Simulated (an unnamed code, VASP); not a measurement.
## Cross-check of Si2Ni between VASP and the unnamed code

One calculation is typed for both programs; each brings its own data sets. How far apart do they land? The cell is taken from a series of runs on this material, whose earlier steps may have relaxed, scaled, displaced or heated it; both programs get it as it stands.

Program: the unnamed code. Level of theory: plane waves, with VASP 6.6.1 beside it; PBEsol. Results are calculated unless marked as measured.

**1. The starting structure**

It takes space group Immm (No. 71, orthorhombic). Conventional cell: a = 3.816 Å, b = 3.887 Å, c = 5.307 Å, α = 90.00°, β = 90.00°, γ = 90.00°. Nearest to Si lie 4 Ni at 2.33 to 2.35 Å. Nearest to Ni lie 8 Si at 2.33 to 2.35 Å. Farther neighbours are not listed.

Coordinates:

```cif
data_structure
_symmetry_space_group_name_H-M 'P 1'
_symmetry_Int_Tables_number 1
_cell_length_a 3.8027
_cell_length_b 3.8027
_cell_length_c 3.8872
_cell_angle_alpha 59.262
_cell_angle_beta 59.262
_cell_angle_gamma 60.238
_cell_volume 39.37
loop_
_atom_site_label
_atom_site_type_symbol
_atom_site_fract_x
_atom_site_fract_y
_atom_site_fract_z
_atom_site_occupancy
Si1 Si 0.24789 0.24789 0.25211 1
Si2 Si 0.75211 0.75211 0.74789 1
Ni3 Ni 0.00000 0.00000 0.00000 1
```

**2. VASP: zone-centre phonons, PBEsol**

Second derivatives magnify differences that forces hide, and they need a tight electronic threshold.

Lines of VASP's logs that name or quote its potential files are left out.

INCAR reads:

```
SYSTEM = Si2Ni
PREC = Accurate
ENCUT = 600
EDIFF = 1E-08
NELM = 120
ISMEAR = 1
SIGMA = 0.2
LREAL = .FALSE.
ALGO = Normal
GGA = PS
NBANDS = 15
LASPH = .TRUE.
LORBIT = 11
LWAVE = .FALSE.
LCHARG = .FALSE.
ISIF = 2
IBRION = 8
GGA_COMPAT = .FALSE.
KPAR = 2
```

POSCAR reads:

```
Si2Ni
1.0
    0.0250350465      2.7236545298      2.6536518559
    2.7236545298      0.0250350465      2.6536518559
    2.7486895763      2.7486895763      0.0000000000
Si Ni
2 1
Direct
    0.2478919818      0.2478919818      0.2521080182
    0.7521080182      0.7521080182      0.7478919818
    0.0000000000      0.0000000000      0.0000000000
```

KPOINTS reads:

```
Automatic mesh
0
Gamma
16 16 16
0 0 0
```

Potentials, in the order of the species: Si and Ni (PBE family, release 64).

Started as:

```sh
> mpirun -np 2 vasp_std
```

Numbers of over 12 decimals in the logs are rounded to 6 here.

The program printed:

```text
[banner, memory and clock lines left out]
running    2 mpi-ranks, on    1 nodes
 distrk:  each k-point on    1 cores,    2 groups
 distr:  one band on    1 cores,    1 groups

 POSCAR found type information on POSCAR SiNi
 POSCAR found :  2 types and       3 ions
|                                                                             |
|               ----> ADVICE to this user running VASP <----                  |
|                                                                             |
|     You enforced a specific xc type in the INCAR file but a different       |
|     [... a line on the potential file left out ...]
|     I HOPE YOU KNOW WHAT YOU ARE DOING!                                     |
|                                                                             |

 LDA part: xc-table for (Slater+PW92), standard interpolation
 POSCAR, INCAR and KPOINTS ok, starting setup
 FFT: planning ... GRIDC
 FFT: planning ... GRID_SOFT
 FFT: planning ... GRID
 WAVECAR not read
 entering main loop
       N       E                     dE             d eps       ncg     rms          rms(c)
DAV:   1     0.705414552705E+02    0.70541E+02   -0.86154E+03 18702   0.138E+03
DAV:   2    -0.171552170795E+02   -0.87697E+02   -0.80815E+02 19869   0.241E+02
DAV:   3    -0.211836804054E+02   -0.40285E+01   -0.39362E+01 24484   0.556E+01
DAV:   4    -0.212523893456E+02   -0.68709E-01   -0.68643E-01 21833   0.679E+00
DAV:   5    -0.212541609912E+02   -0.17716E-02   -0.17714E-02 24839   0.117E+00    0.172E+01
DAV:   6    -0.263094838304E+02   -0.50553E+01   -0.48304E+01 20091   0.168E+02    0.259E+01
DAV:   7    -0.191347940399E+02    0.71747E+01   -0.14427E+01 23322   0.103E+02    0.409E+00
DAV:   8    -0.190256589983E+02    0.10914E+00   -0.20439E+00 26894   0.231E+01    0.269E+00
DAV:   9    -0.189777951641E+02    0.47864E-01   -0.28784E-01 23126   0.987E+00    0.697E-01
DAV:  10    -0.189749652612E+02    0.28299E-02   -0.10637E-02 26311   0.213E+00    0.308E-01
DAV:  11    -0.189747682091E+02    0.19705E-03   -0.11399E-03 29046   0.369E-01    0.580E-02
DAV:  12    -0.189747874963E+02   -0.19287E-04   -0.44987E-05 22871   0.762E-02    0.262E-02
DAV:  13    -0.189747818790E+02    0.56174E-05   -0.16335E-05 24701   0.102E-01    0.515E-03
DAV:  14    -0.189747818960E+02   -0.17011E-07   -0.14926E-06 21395   0.945E-03    0.260E-03
DAV:  15    -0.189747819160E+02   -0.19985E-07   -0.22091E-07 26187   0.106E-02    0.301E-04
DAV:  16    -0.189747819371E+02   -0.21187E-07   -0.24946E-08 17721   0.204E-03    0.349E-04
DAV:  17    -0.189747819446E+02   -0.74101E-08   -0.16759E-09 12199   0.816E-04
   1 F= -.18974782E+02 E0= -.18974659E+02  d E =-.367755E-03
 Linear response reoptimize wavefunctions to high precision
DAV:   1    -0.189747819531E+02   -0.85861E-08   -0.70313E-10 14075   0.383E-04
DAV:   2    -0.189747819532E+02   -0.40473E-10   -0.31797E-10 11107   0.211E-04
 Linear response DOF=           4
 Linear response progress:
  Degree of freedom:   1/  4
       N       E                     dE             d eps       ncg     rms          rms(c)
RMM:   1    -0.201514802478E-01   -0.20151E-01    0.27999E-02155476   0.121E+00
RMM:   2    -0.175334314896E-01    0.26180E-02   -0.11354E-03 91449   0.529E-01    0.901E-02
RMM:   3    -0.176960608815E-01   -0.16263E-03   -0.43156E-04103680   0.148E-01    0.495E-02
RMM:   4    -0.178393068454E-01   -0.14325E-03   -0.57589E-05 97839   0.566E-02    0.787E-03
RMM:   5    -0.178285285644E-01    0.10778E-04   -0.38412E-06107333   0.149E-02    0.470E-03
RMM:   6    -0.178144761671E-01    0.14052E-04   -0.63961E-07108730   0.542E-03    0.677E-04
RMM:   7    -0.178190099416E-01   -0.45338E-05   -0.60361E-09105607   0.191E-03    0.501E-04
RMM:   8    -0.178186106153E-01    0.39933E-06   -0.47345E-08102732   0.825E-04    0.332E-04
RMM:   9    -0.178175087719E-01    0.11018E-05    0.15058E-09104384   0.407E-04    0.533E-05
RMM:  10    -0.178175992966E-01   -0.90525E-07    0.23809E-09111005   0.115E-04    0.146E-05
RMM:  11    -0.178175279402E-01    0.71356E-07   -0.70069E-10111969   0.387E-05    0.564E-06
RMM:  12    -0.178175291038E-01   -0.11635E-08   -0.54317E-10112636   0.138E-05    0.226E-06
 first order change of Fermi-energy  -0.68654E-05
 force on displaced ion       1 direction 1 :  -7.675   0.453  -0.000
 Linear response progress:
  Degree of freedom:   2/  4
       N       E                     dE             d eps       ncg     rms          rms(c)
RMM:   1    -0.200095217893E-01   -0.20010E-01    0.33824E-02 46644   0.120E+00
RMM:   2    -0.176501643564E-01    0.23594E-02   -0.11298E-03 27685   0.518E-01    0.947E-02
RMM:   3    -0.178096232676E-01   -0.15946E-03   -0.41774E-04 31136   0.146E-01    0.513E-02
RMM:   4    -0.179600686222E-01   -0.15045E-03   -0.60015E-05 29829   0.562E-02    0.845E-03
RMM:   5    -0.179498604982E-01    0.10208E-04   -0.36503E-06 31697   0.162E-02    0.533E-03
RMM:   6    -0.179422573203E-01    0.76032E-05   -0.14737E-06 27256   0.139E-02    0.541E-03
RMM:   7    -0.179390841079E-01    0.31732E-05   -0.23970E-07 27096   0.874E-03    0.586E-04
RMM:   8    -0.179416376030E-01   -0.25535E-05   -0.29674E-08 32986   0.188E-03    0.440E-04
RMM:   9    -0.179416313285E-01    0.62744E-08   -0.44985E-09 32692   0.553E-04    0.127E-04
 first order change of Fermi-energy  -0.16753E-01
 force on displaced ion       1 direction 3 :  -0.000  -0.000  -8.667
 Linear response progress:
  Degree of freedom:   3/  4
       N       E                     dE             d eps       ncg     rms          rms(c)
RMM:   1    -0.192201143262E+00   -0.19220E+00   -0.11217E-01 51769   0.255E+00
RMM:   2    -0.188053795233E+00    0.41473E-02   -0.24595E-03 46816   0.618E-01    0.203E-01
RMM:   3    -0.187879927362E+00    0.17387E-03   -0.32947E-04 52133   0.137E-01    0.120E-01
RMM:   4    -0.188475523492E+00   -0.59560E-03   -0.37345E-04 55081   0.135E-01    0.765E-03
RMM:   5    -0.188434500023E+00    0.41023E-04   -0.64413E-06 56755   0.251E-02    0.438E-03
RMM:   6    -0.188422609291E+00    0.11891E-04   -0.62466E-07 55939   0.719E-03    0.249E-03
RMM:   7    -0.188417160184E+00    0.54491E-05   -0.11968E-07 49550   0.448E-03    0.678E-04
RMM:   8    -0.188410435452E+00    0.67247E-05   -0.24504E-08 58787   0.118E-03    0.252E-04
RMM:   9    -0.188408240614E+00    0.21948E-05   -0.30622E-09 52206   0.461E-04    0.101E-04
RMM:  10    -0.188408020599E+00    0.22001E-06   -0.46142E-10 53866   0.250E-04    0.262E-05
RMM:  11    -0.188407866329E+00    0.15427E-06   -0.68757E-10 60658   0.799E-05    0.653E-06
RMM:  12    -0.188407876395E+00   -0.10066E-07   -0.51879E-11 59873   0.231E-05    0.511E-06
RMM:  13    -0.188407850768E+00    0.25627E-07   -0.59675E-10 57767   0.123E-05    0.800E-07
RMM:  14    -0.188407855932E+00   -0.51643E-08   -0.20156E-10 60527   0.640E-06    0.430E-07
 first order change of Fermi-energy  -0.85408E-04
 force on displaced ion       3 direction 1 : -10.048   0.568   0.000
 Linear response progress:
  Degree of freedom:   4/  4
       N       E                     dE             d eps       ncg     rms          rms(c)
RMM:   1    -0.191620981469E+00   -0.19162E+00   -0.11018E-01 29377   0.254E+00
RMM:   2    -0.187864643131E+00    0.37563E-02   -0.23905E-03 26451   0.611E-01    0.202E-01
RMM:   3    -0.187699503689E+00    0.16514E-03   -0.32237E-04 29382   0.136E-01    0.119E-01
RMM:   4    -0.188314143387E+00   -0.61464E-03   -0.36972E-04 30932   0.135E-01    0.758E-03
RMM:   5    -0.188272706575E+00    0.41437E-04   -0.65116E-06 31960   0.255E-02    0.535E-03
RMM:   6    -0.188266114757E+00    0.65918E-05   -0.67004E-07 28217   0.936E-03    0.370E-03
RMM:   7    -0.188249601539E+00    0.16513E-04   -0.28655E-07 32166   0.499E-03    0.611E-04
RMM:   8    -0.188244499109E+00    0.51024E-05   -0.12690E-08 33037   0.100E-03    0.251E-04
RMM:   9    -0.188242009259E+00    0.24899E-05   -0.82977E-10 31907   0.259E-04    0.432E-05
RMM:  10    -0.188241515406E+00    0.49385E-06   -0.35278E-10 34099   0.756E-05    0.120E-05
RMM:  11    -0.188241499491E+00    0.15914E-07    0.43274E-11 33294   0.287E-05    0.470E-06
RMM:  12    -0.188241451264E+00    0.48228E-07    0.16109E-10 34356   0.114E-05    0.960E-07
RMM:  13    -0.188241457111E+00   -0.58474E-08   -0.73336E-11 32392   0.600E-06    0.391E-07
 first order change of Fermi-energy  -0.52298E-03
 force on displaced ion       3 direction 3 :  -0.000  -0.000  -9.824
 Linear response finished
```

Parts of OUTCAR (step 2):

```text
ion  position               nearest neighbor table
   1  0.248  0.248  0.252-   3 2.33   3 2.33   3 2.35   3 2.35   2 2.63   2 2.68   2 2.72   2 2.72
                             2 2.72   2 2.72
   2  0.752  0.752  0.748-   3 2.33   3 2.33   3 2.35   3 2.35   1 2.63   1 2.68   1 2.72   1 2.72
                             1 2.72   1 2.72
   3  0.000  0.000  0.000-   2 2.33   2 2.33   1 2.33   1 2.33   2 2.35   1 2.35   2 2.35   1 2.35

  LATTYP: Found a body centered orthorhombic cell.
 ALAT       =     3.8164242730
 B/A-ratio  =     1.0185539656
 C/A-ratio  =     1.3906482435

 Subroutine GETGRP returns: Found  8 space group operations
 (whereof  8 operations were pure point group operations)

The static configuration has the point symmetry D_2h.

 Found    621 irreducible k-points:

   k-points           NKPTS =    621   k-points in BZ     NKDIM =    621   number of bands    NBANDS=     15

   dimension x,y,z NGX =    30 NGY =   30 NGZ =   32
   dimension x,y,z NGXF=    60 NGYF=   60 NGZF=   64

   ENCUT  =  600.0 eV  44.10 Ry    6.64 a.u.   7.60  7.60  7.76*2*pi/ulx,y,z

   NELECT =      18.0000    total number of electrons

 k-points in reciprocal lattice and weights: Automatic mesh
   0.00000000  0.00000000  0.00000000       0.000
   0.06250000  0.00000000  0.00000000       0.001
   0.12500000  0.00000000  0.00000000       0.001
   0.18750000  0.00000000  0.00000000       0.001
   0.25000000  0.00000000  0.00000000       0.001
   0.31250000  0.00000000  0.00000000       0.001
   0.37500000  0.00000000  0.00000000       0.001
   0.43750000  0.00000000  0.00000000       0.001
   0.50000000  0.00000000  0.00000000       0.000
[...]
0.25000000  0.25000000  0.50000000       0.000
  -0.25000000  0.25000000  0.50000000       0.000

 average (electrostatic) potential at core
       1 -79.5978       2 -79.5978       3 -82.0956

  Total       -0.2932387     -0.2932387      0.0292937     -0.3255218      0.0000000      0.0000000
  in kB      -11.9341253    -11.9341253      1.1921826    -13.2479701      0.0000000      0.0000000
  external PRESSURE =      -7.5586893 kB  Pullay stress =       0.0000000 kB

  energy-cutoff  :      600.00
  volume of cell :       39.37
      direct lattice vectors                 reciprocal lattice vectors
     0.025035047  2.723654530  2.653651856    -0.185279919  0.185279919  0.188419592
     2.723654530  0.025035047  2.653651856     0.185279919 -0.185279919  0.188419592
     2.748689576  2.748689576  0.000000000     0.181904863  0.181904863 -0.188419592

 POSITION                                       TOTAL-FORCE (eV/Angst)
 -----------------------------------------------------------------------------------
      1.37434      1.37434      1.31564        -0.000000     -0.000000     -0.002704
      4.12303      4.12303      3.99167         0.000000      0.000000      0.002704
      0.00000      0.00000      0.00000         0.000000      0.000000      0.000000
 -----------------------------------------------------------------------------------
    total drift:                               -0.000000     -0.000000      0.000000

 Eigenvectors and eigenvalues of the dynamical matrix
 ----------------------------------------------------

   1 f  =   10.394027 THz    65.307600 2PiTHz  346.707433 cm-1    42.986224 meV
             X         Y         Z           dx          dy          dz
      1.374345  1.374345  1.315638    -0.000000   -0.000000    0.707107
      4.123034  4.123034  3.991666    -0.000000    0.000000   -0.707107
      0.000000  0.000000  0.000000     0.000000   -0.000000   -0.000000

   2 f  =    9.757598 THz    61.308797 2PiTHz  325.478438 cm-1    40.354165 meV
             X         Y         Z           dx          dy          dz
      1.374345  1.374345  1.315638    -0.500000    0.500000    0.000000
      4.123034  4.123034  3.991666     0.500000   -0.500000   -0.000000
      0.000000  0.000000  0.000000    -0.000000    0.000000    0.000000

   3 f  =    9.511194 THz    59.760593 2PiTHz  317.259277 cm-1    39.335119 meV
             X         Y         Z           dx          dy          dz
      1.374345  1.374345  1.315638    -0.357520    0.357520   -0.000000
      4.123034  4.123034  3.991666    -0.357520    0.357520    0.000000
      0.000000  0.000000  0.000000     0.494327   -0.494327   -0.000000

   4 f  =    9.190552 THz    57.745941 2PiTHz  306.563815 cm-1    38.009052 meV
             X         Y         Z           dx          dy          dz
      1.374345  1.374345  1.315638    -0.500000   -0.500000   -0.000000
      4.123034  4.123034  3.991666     0.500000    0.500000    0.000000
      0.000000  0.000000  0.000000    -0.000000    0.000000    0.000000

   5 f  =    9.150072 THz    57.491598 2PiTHz  305.213551 cm-1    37.841640 meV
             X         Y         Z           dx          dy          dz
      1.374345  1.374345  1.315638     0.000000    0.000000    0.505662
      4.123034  4.123034  3.991666     0.000000    0.000000    0.505662
      0.000000  0.000000  0.000000    -0.000000   -0.000000   -0.699008

   6 f  =    8.983619 THz    56.445743 2PiTHz  299.661273 cm-1    37.153246 meV
             X         Y         Z           dx          dy          dz
      1.374345  1.374345  1.315638    -0.357370   -0.357370    0.000000
      4.123034  4.123034  3.991666    -0.357370   -0.357370    0.000000
      0.000000  0.000000  0.000000     0.494543    0.494543   -0.000000

   7 f/i=    0.001036 THz     0.006506 2PiTHz    0.034542 cm-1     0.004283 meV
             X         Y         Z           dx          dy          dz
      1.374345  1.374345  1.315638     0.349695    0.349695    0.000000
      4.123034  4.123034  3.991666     0.349695    0.349695    0.000000
      0.000000  0.000000  0.000000     0.505398    0.505398    0.000000

   8 f/i=    0.002959 THz     0.018595 2PiTHz    0.098718 cm-1     0.012239 meV
             X         Y         Z           dx          dy          dz
      1.374345  1.374345  1.315638     0.349542   -0.349542   -0.000000
      4.123034  4.123034  3.991666     0.349542   -0.349542   -0.000000
      0.000000  0.000000  0.000000     0.505609   -0.505609   -0.000000

   9 f/i=    0.003821 THz     0.024007 2PiTHz    0.127447 cm-1     0.015801 meV
             X         Y         Z           dx          dy          dz
      1.374345  1.374345  1.315638     0.000000   -0.000000    0.494274
      4.123034  4.123034  3.991666     0.000000   -0.000000    0.494274
      0.000000  0.000000  0.000000     0.000000   -0.000000    0.715114

 ELASTIC MODULI CONTR FROM IONIC RELAXATION (kBar)
 Direction    XX          YY          ZZ          XY          YZ          ZX
 --------------------------------------------------------------------------------
 XX          -0.1650     -0.1650      0.3488      7.9880      0.0000     -0.0000
 YY          -0.1650     -0.1650      0.3488      7.9880     -0.0000      0.0000
 ZZ           0.3488      0.3488     -0.7373    -16.8864      0.0000     -0.0000
 XY           7.9880      7.9880    -16.8864   -386.7752      0.0000     -0.0000
 YZ           0.0000     -0.0000      0.0000      0.0000   -372.8216      7.4832
 ZX          -0.0000      0.0000     -0.0000     -0.0000      7.4832   -367.8248
 --------------------------------------------------------------------------------
```

This run has no spin polarisation, so a moment on Ni, if there is one, isn't seen.

(Part 1 of 2 ends here.)

[Lines on the potential files, build, host, timing and source positions are cut from VASP's logs without a mark.]

[Logs are printed without paths, hosts, clocks, repeated set-up lines and the standing remarks that a program may print on its own settings, such as how far it seeks lower states.]

[Hosts, paths, dates, database ids (printed as entryN), source tags and the programs' standing remarks are cut or masked in the printed files.]

[VASP runs that did not converge can be left out without a line of their own.]
